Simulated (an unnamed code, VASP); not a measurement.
**Cross-check of ZnS between VASP and the unnamed code**

Aim: how closely do two programs agree when they are given the same cell, functional and k mesh? The structure shown comes from an earlier run, which isn't shown and may have moved the atoms alone.

Main program and level: unnamed code; plane waves, with VASP 6.6.1 beside it; PBEsol and LDA.

## 1. Set-up

It takes space group F-43m (No. 216, cubic). The conventional cell has a = 5.499 Å, b = 5.499 Å, c = 5.499 Å, α = 90.00°, β = 90.00°, γ = 90.00°. Nearest to Zn lie 4 S at 2.38 Å. Nearest to S lie 4 Zn at 2.38 Å. Farther neighbours and most contacts between anions are not listed.

As a file:

```cif
data_structure
_symmetry_space_group_name_H-M 'P 1'
_symmetry_Int_Tables_number 1
_cell_length_a 3.8886
_cell_length_b 3.8886
_cell_length_c 3.8886
_cell_angle_alpha 60.000
_cell_angle_beta 60.000
_cell_angle_gamma 60.000
_cell_volume 41.58
loop_
_atom_site_label
_atom_site_type_symbol
_atom_site_fract_x
_atom_site_fract_y
_atom_site_fract_z
_atom_site_occupancy
Zn1 Zn 0.25000 0.25000 0.25000 1
S2 S 0.00000 0.00000 0.00000 1
```

## 2. The unnamed code: elastic constants, PBEsol, pair 1

The unnamed code runs on its default PAW (the set named soft_2) files.

Elastic constants are differences of stresses under small strains, so they test the stress and the mesh.

Input file input.yaml:

```yaml
crystal:
  lattice:
    - [0.0, 2.7496378706, 2.7496378706]
    - [2.7496378706, 0.0, 2.7496378706]
    - [2.7496378706, 2.7496378706, 0.0]
  atoms:
    - { symbol: Zn, position: [0.25, 0.25, 0.25] }
    - { symbol: S, position: [0.0, 0.0, 0.0] }
kpoints:
  mp_grid: { grid: [2, 2, 2] }
hamiltonian:
  xc: pbesol
scf:
  occupations: { method: gaussian, width: 0.02 }
output:
  forces: true
  stress: true
  eigenvalues: true
elastic:
  mode: relaxed_ion
  stencil: two_point
```

Started as:

```console
> dft run input.yaml --threads 4 --pin off --max-ram 8192MiB --backend cpu --events-out ev --progress --plain --runs-dir out
```

Numbers of over 12 decimals in the logs are rounded to 6 here.

Log:

```text
Engine: dft, aarch64-unknown-linux-gnu
Pseudopotentials: kind: paw
Pseudopotential: Zn, paw, valence charge 12, recommended cutoff 420 eV (normal), Zn.paw
Pseudopotential: S, paw, valence charge 6, recommended cutoff 420 eV (normal), S.paw
Functional definition: PBEsol
  exchange = pbesol_x
  correlation = pbesol_c
Crystal: 2 atoms, lattice volume = 41.577 Å³
Basis set: ecut = 420 eV, 869 PW (Γ), exchange–correlation on 54×54×54 points (8 copies of the dense FFT grid, shifted against one another)
Bands: 13, of which v1, the nominal top of the filled ones, is band 9 counted from 1 (8 counted from 0)
Symmetry: 24 space group operations
Space group: F-43m (ITA 216), of the structure as read, at distance tolerance 3.5e-5 Å
k-points: 3 of 8
Non-local potential: Zn, projectors of the file, l = 0: 2, l = 1: 2, l = 2: 3, l = 3: 1
Non-local potential: S, projectors of the file, l = 0: 2, l = 1: 2, l = 2: 2
PAW form: soft (Blöchl's): semilocal exchange-correlation on the pseudo side does not see the compensation charge
PAW frozen core: Zn, regenerated for the run's functional, and the local potential with it (the file was generated under x = pbe(κ = 0.804, μ = 0.219515), c = pbe(β = 0.066725))
PAW frozen core: S, regenerated for the run's functional, and the local potential with it (the file was generated under x = pbe(κ = 0.804, μ = 0.219515), c = pbe(β = 0.066725))
PAW one-centre angular grid: Zn, 590 points (default); XC on 64 Gauss nodes
PAW one-centre angular grid: S, 110 points (default); XC on 64 Gauss nodes
Initial density: superposition of atomic densities (neutral atoms: chi_scale 0, normalization atom), corrected by the library's trained network
Initial wavefunctions: pseudopotential atomic-orbital guess
Functional: x = pbesol(κ = 0.804, μ = 0.123457), c = pbesol(β = 0.046)
SCF iter   1: F=—  HF=-4166.172783 eV  |F-HF|=—  |Δ(HF+E_count)|=         —  Δρ=1.01e-2  dr2=7.92e-2  ethr=1.77e-3  ⟨swp⟩=5.7  Hψ=237  notcnv=0
preconditioner: auto → none  [insulator: Δε(μ)=1.696 eV  Ē_g=11.812 eV  σ=0.020 eV  W_gap=1.00  n_scr=14 (ndim 8)  ℏωp=24.4 eV  f_vac=0.038  D(μ)=0.00/eV (n_scr^D=0)  ε∞_Penn≈5.3]
SCF iter   2: F=—  HF=-4166.151996 eV  |F-HF|=—  |Δ(HF+E_count)|=   2.08e-2  Δρ=5.00e-3  dr2=7.78e-3  ethr=4.40e-4  ⟨swp⟩=3.3  Hψ=97  notcnv=0
SCF iter   3: F=—  HF=-4166.150719 eV  |F-HF|=—  |Δ(HF+E_count)|=   1.28e-3  Δρ=1.89e-3  dr2=1.20e-3  ethr=4.32e-5  ⟨swp⟩=2.3  Hψ=76  notcnv=0
SCF iter   4: F=—  HF=-4166.150871 eV  |F-HF|=—  |Δ(HF+E_count)|=   1.52e-4  Δρ=8.00e-4  dr2=2.44e-4  ethr=6.69e-6  ⟨swp⟩=2.0  Hψ=88  notcnv=0
SCF iter   5: F=—  HF=-4166.151048 eV  |F-HF|=—  |Δ(HF+E_count)|=   1.77e-4  Δρ=1.65e-4  dr2=1.10e-5  ethr=1.35e-6  ⟨swp⟩=2.3  Hψ=61  notcnv=0
SCF iter   6: F=—  HF=-4166.151045 eV  |F-HF|=—  |Δ(HF+E_count)|=   3.14e-6  Δρ=1.64e-5  dr2=9.76e-8  ethr=6.14e-8  ⟨swp⟩=2.0  Hψ=66  notcnv=0
SCF iter   7: F=—  HF=-4166.151048 eV  |F-HF|=—  |Δ(HF+E_count)|=   2.71e-6  Δρ=1.20e-6  dr2=5.21e-10  ethr=5.42e-10  ⟨swp⟩=2.3  Hψ=65  notcnv=0
SCF iter   8: F=—  HF=-4166.151048 eV  |F-HF|=—  |Δ(HF+E_count)|=  7.91e-10  Δρ=1.57e-7  dr2=5.78e-12  ethr=2.89e-12  ⟨swp⟩=2.3  Hψ=66  notcnv=0
SCF iter   9: F=-4166.151048 eV  HF=-4166.151048 eV  |F-HF|=9.09e-13  |Δ(HF+E_count)|=  9.09e-13  Δρ=8.20e-9  dr2=1.97e-14  ethr=1.00e-12  ⟨swp⟩=3.7  Hψ=172  notcnv=0
SCF 1 converged in 9 iterations: F = -4166.151048 eV  dr2 = 1.97e-14
  greatest PAW one-centre occupation: 0.984 electrons in one spin orbital (limit 2), on the Zn atom at site 0 (counted from 0), in its partial waves of l = 2
Crystal: 2 atoms, lattice volume = 41.494 Å³
Symmetry: 8 space group operations
k-points: 4 of 8
Initial density: handed on by an earlier stage of this run
Initial wavefunctions: those handed on with the density
iter 1 solved again at ethr=4.11e-8 eV; its pass at ethr=3.10e-3 eV (dr2=7.39e-6 eV) is discarded
[...]
preconditioner: auto → none  [insulator: Δε(μ)=1.615 eV  Ē_g=11.920 eV  σ=0.020 eV  W_gap=1.00  n_scr=14 (ndim 8)  ℏωp=24.5 eV  f_vac=0.072  D(μ)=0.00/eV (n_scr^D=0)  ε∞_Penn≈5.2]
[...]
SCF 7 converged in 6 iterations: F = -4166.151022 eV  dr2 = 4.09e-15
[...]
SCF 8 converged in 9 iterations: F = -4166.151018 eV  dr2 = 7.03e-14
relax step   1: F+E_penalty+E_count = -4166.15101847 eV  Δ(F+E_penalty+E_count) = +0.000e0 eV  max|allowed force component| = 5.618e-3 eV/Å  Δτ_max = 0.0000 Å  (9 SCF iters, accepted)
[...]
SCF iter   8: F=-4166.151022 eV  HF=-4166.151022 eV  |F-HF|=9.09e-13  |Δ(HF+E_count)|=  1.82e-12  Δρ=6.43e-9  dr2=1.49e-14  ethr=1.00e-12  ⟨swp⟩=4.4  Hψ=230  notcnv=0
SCF 9 converged in 8 iterations: F = -4166.151022 eV  dr2 = 1.49e-14
relax step   2: F+E_penalty+E_count = -4166.15102185 eV  Δ(F+E_penalty+E_count) = -3.380e-6 eV  max|allowed force component| = 4.902e-8 eV/Å  Δτ_max = 0.0006 Å  (8 SCF iters, accepted)
iter 1 solved again at ethr=1.00e-12 eV; its pass at ethr=3.10e-3 eV (dr2=4.48e-11 eV) is discarded
SCF iter   1: F=—  HF=-4166.151040 eV  |F-HF|=—  |Δ(HF+E_count)|=         —  Δρ=3.63e-7  dr2=3.99e-11  ethr=1.00e-12  ⟨swp⟩=2.0  Hψ=443  notcnv=0
SCF iter   2: F=—  HF=-4166.151022 eV  |F-HF|=—  |Δ(HF+E_count)|=   1.81e-5  Δρ=2.91e-7  dr2=4.10e-11  ethr=2.22e-13 (applied; sched 1.00e-12)  ⟨swp⟩=3.0  Hψ=155  notcnv=0
SCF iter   3: F=—  HF=-4166.151022 eV  |F-HF|=—  |Δ(HF+E_count)|=  1.18e-11  Δρ=1.58e-7  dr2=8.49e-12  ethr=2.28e-13 (applied; sched 1.00e-12)  ⟨swp⟩=2.0  Hψ=74  notcnv=0
SCF iter   4: F=—  HF=-4166.151022 eV  |F-HF|=—  |Δ(HF+E_count)|=  9.09e-13  Δρ=1.09e-7  dr2=3.92e-12  ethr=4.72e-14 (applied; sched 1.00e-12)  ⟨swp⟩=1.0  Hψ=65  notcnv=0
SCF iter   5: F=—  HF=-4166.151022 eV  |F-HF|=—  |Δ(HF+E_count)|=  1.82e-12  Δρ=8.13e-8  dr2=1.99e-12  ethr=2.18e-14 (applied; sched 1.00e-12)  ⟨swp⟩=1.0  Hψ=65  notcnv=0
SCF iter   6: F=—  HF=-4166.151022 eV  |F-HF|=—  |Δ(HF+E_count)|=    0.00e0  Δρ=5.12e-8  dr2=7.81e-13  ethr=1.11e-14 (applied; sched 1.00e-12)  ⟨swp⟩=1.0  Hψ=65  notcnv=0
SCF iter   7: F=—  HF=-4166.151022 eV  |F-HF|=—  |Δ(HF+E_count)|=    0.00e0  Δρ=2.90e-8  dr2=2.51e-13  ethr=4.34e-15 (applied; sched 1.00e-12)  ⟨swp⟩=1.0  Hψ=65  notcnv=0
SCF iter   8: F=-4166.151022 eV  HF=-4166.151022 eV  |F-HF|=9.09e-13  |Δ(HF+E_count)|=    0.00e0  Δρ=1.21e-8  dr2=4.33e-14  ethr=1.00e-12  ⟨swp⟩=3.0  Hψ=243  notcnv=0
SCF 10 converged in 8 iterations: F = -4166.151022 eV  dr2 = 4.33e-14
SCF converged after 9 iterations
Free energy (F): -4166.151048 eV
Harris-Foulkes:  -4166.151048 eV  (|F-HF|=9.09e-13)
Internal energy: -4166.151048 eV  (E = F + TS)
E sigma→0 (E₀):  -4166.151048 eV
Fermi energy:    6.172241 eV
--- Per-component energies (eV) ---
  E_band       = -3.099433
  E_kinetic    = 240.513575
  E_local      = -2079.702810  (includes V_loc(G=0)·N_el)
  E_nonlocal   = 644.740615
  E_hartree    = 867.487362
  E_xc         = -231.480388
  E_vxc        = -139.507512  (∫ρ·V_xc dr)
  E_paw        = -2376.904052  (= ΣΔE_a)
  E_vpaw       = -404.117685  (= ΣTr[D̂ρ^β])
  E_aug_tail   = -0.000336  (compensation charges beyond the density's cutoff)
  E_ewald      = -1231.664318
  E_core_change = 0.859304  (= ΣΔE_core)
  E_smearing   = -0.000000  (= −TS)
  E_closure    = 0.000000  (closes the sum)
  Σ components = -4166.151048   (vs F -4166.151048, Δ=0.00e0)
--- Forces (eV/Å), atoms counted from 1 ---
  atom   1  Zn    -0.00000000     0.00000000    -0.00000000
  atom   2  S      0.00000000    -0.00000000     0.00000000
  max |Σ_I F_I| component: 3.70e-17 eV/Å
--- Stress (GPa, compression-positive) ---
        0.006808      -0.000000      -0.000000
       -0.000000       0.006808       0.000000
       -0.000000       0.000000       0.006808
  P = ⅓ Tr σ = 0.0068 GPa (0.068 kbar)
--- Band table (eV) ---
  k-point 0: bands = [... 5 lower, -0.7952, 5.3671, 5.3671, 5.3671, 6.9771, 11.4343, 11.4343, 11.4343]
  k-point 1: bands = [... 5 lower, -0.5924, 0.2073, 4.5383, 4.5383, 8.2639, 11.9623, 11.9623, 13.7919]
  k-point 2: bands = [... 5 lower, -0.5731, 0.7566, 3.2445, 3.2445, 8.4934, 9.1350, 15.8219, 16.6994]
--- Elastic constants: 2 strain directions × 2 members + reference (group order 24) ---
  dense FFT box of the reference and of every strained cell: 27×27×27
  strains applied: 11, 23; error gains: componentwise 1.00 (the most a stress slope's error grows in a printed constant), spectral 1.73 (1 for all six strains in a standard setting)
  C = ∂σ_k/∂η_j (tension-positive GPa; Voigt order 11 22 33 23 13 12):
       100.025     49.539     49.539      0.000      0.000     -0.000
        49.539    100.025     49.539      0.000      0.000     -0.000
        49.539     49.539    100.025      0.000      0.000     -0.000
        -0.000      0.000      0.000     50.214     -0.000      0.000
         0.000      0.000      0.000      0.000     50.214      0.000
        -0.000      0.000     -0.000      0.000      0.000     50.214
  reference stress σ⁰ (GPa):     -0.007     -0.007     -0.007     -0.000      0.000      0.000
  C* (energy form; C + prestress term) asymmetry max|C*_kj − C*_jk| = 7.105e-15 GPa — a small one proves nothing (zero by symmetry where the batch's group is 432, −43m or m−3m); a large one is finite-difference/SCF noise where every solve meets its electron count
  moduli (Voigt/Reuss/Hill, GPa): K = 66.37/66.37/66.37   G = 40.23/35.98/38.10   E = 95.94   ν = 0.259
  mechanically stable: yes (min eigenvalue of sym C = 50.21 GPa)
  strain η (Voigt 11):  stress-route row diagonal C_11 = 100.02 GPa, energy-path curvature d²(F+E_count+ΔE)/dδ²/Ω₀ = 100.18 GPa
         δ    σ_11 (GPa)             F (eV)   n_scf  n_hpsi   n_pw
    -2.000e-3      -0.2073       -4166.1510250       8    1135    869   relax 0 steps, max|allowed force component| 1.94e-16 eV/Å
     2.000e-3       0.1928       -4166.1509666       6     974    869   relax 0 steps, max|allowed force component| 1.11e-16 eV/Å
  strain η (Voigt 23):  stress-route row diagonal C_44 = 50.21 GPa, energy-path curvature d²(F+E_count+ΔE)/dδ²/Ω₀ = 50.26 GPa
         δ    σ_23 (GPa)             F (eV)   n_scf  n_hpsi   n_pw
    -2.000e-3      -0.1004       -4166.1510218       6    1130    869   relax 3 steps, max|allowed force component| 1.39e-7 eV/Å
     2.000e-3       0.1004       -4166.1510218       8    1261    869   relax 2 steps, max|allowed force component| 4.90e-8 eV/Å
```

Wall time 3 s (4 threads of Arm Neoverse N1, shared host); peak memory 0.3 GiB.

(Continued in part 2 of 3.)

[Lines on the potential files, build, host, timing and source positions are cut from VASP's logs without a mark.]

[Logs are printed without paths, hosts, clocks, repeated set-up lines and the standing remarks that a program may print on its own settings, such as how far it seeks lower states.]

[Hosts, paths, dates, database ids (printed as entryN), source tags and the programs' standing remarks are cut or masked in the printed files.]

[VASP runs that did not converge can be left out without a line of their own.]
